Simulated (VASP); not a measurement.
# Zn2CuNi: equation of state with PBE

Zn2CuNi:

```xyz
4
Lattice="2.7559 0.0000 0.0000 0.0000 2.7559 0.0000 0.0000 0.0000 6.3476" Properties=species:S:1:pos:R:3 pbc="T T T"
Zn    1.3779    1.3779    4.7059
Zn    1.3779    1.3779    1.6418
Cu    0.0000    0.0000    0.0000
Ni    0.0000    0.0000    3.1738
```

The cell comes from a database or a generator and needn't be the stable form of this composition.

| Quantity | Value |
| --- | --- |
| Program | VASP 6.6.1 |
| Task | equation of state |
| Functional | PBE |
| Potentials or basis | VASP PAW PBE potentials, release 64 (Zn, Cu, Ni) |
| Cutoff | 520 eV |
| k mesh | 10 × 10 × 4 |
| Occupations | fermi-dirac, width 0.05 eV |
| Spin | collinear spin, ferromagnetic start |
| Starting moments | [0.0, 0.0, 0.6, 1.0] μB |

```json
{
  "Equilibrium volume": "12.62 Å³/atom",
  "Bulk modulus at fixed shape and positions": "129 GPa",
  "Pressure derivative of the bulk modulus": "4.9"
}
```

Energy against volume, from the lowest point:
```csv
volume (Å³/atom),energy (meV/atom)
11.329,64.97
11.570,41.09
11.811,23.27
12.052,10.87
12.293,3.27
12.534,0.00
12.775,0.57
```

All runs of the series together: 21 min on 1 thread of Intel(R) Xeon(R) Platinum 8488C (Sapphire Rapids), on a shared host.

Caveat: the cell was scaled at fixed shape and fractional positions, which overstates the stiffness of a crystal with free parameters, most of all of layers and chains.
